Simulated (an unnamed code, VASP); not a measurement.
**Si in VASP and in the unnamed code**

```
Si
1.0
    -3.30127    3.30127    1.90836
     3.30127   -3.30127    1.90836
     3.30127    3.30127   -1.90836
Si
4
Direct
  0.17563 0.17563 0.35126
  0.82437 0.82437 0.64874
  0.18206 0.81794 0.00000
  0.81794 0.18206 0.00000
```

Change from the starting cell: mode 8 (404.8 1/cm) frozen in, largest displacement +0.030 Å.

Alike in both runs: task single point; functional LDA; k mesh 10 × 10 × 10; occupations gaussian, width 0.03 eV; no spin polarisation.

|  | VASP | unnamed code |
| --- | --- | --- |
| version | VASP 6.6.1 | unnamed code |
| potentials or method | VASP PAW LDA potentials, release 64 (Si), cutoff 500 eV | scalar-relativistic, plane waves, PAW |
| valence electrons in the cell | 16 | 16 |

VASP gave:

```
gap on the k mesh at the Fermi level (eV)                     : 0.08
least direct gap on the mesh (eV)                             : 0.13
pressure (GPa)                                                : 0.1
traceless stress, the component that is largest in VASP (GPa) : -0.89
rms of the force components (eV/Å)                            : 0.293
```

Task: Which values does the unnamed code return?

Result: gap on the k mesh at the Fermi level (eV): 0.08; least direct gap on the mesh (eV): 0.14; pressure (GPa): 0.1; traceless stress, the component that is largest in VASP (GPa): -0.89; rms of the force components (eV/Å): 0.293.

LDA's correlation is that of Perdew and Zunger in VASP and of Perdew and Wang (1992) in the unnamed code. Atom by atom the forces differ by 0.002 eV/Å (rms over components).

Cost of the runs:

- unnamed code: 6.4 s of wall time on 2 threads of an Intel Xeon Platinum 8375C (Ice Lake), started by `dft run input.yaml --threads 2 --pin off --max-ram 5120MiB --backend cpu --events-out ev --progress --plain --runs-dir out`.

Each time is that of a single run on a shared host, so it is rough. A time includes anything else that the run computed. The unnamed code was a development build. These times show the scale of the cost.
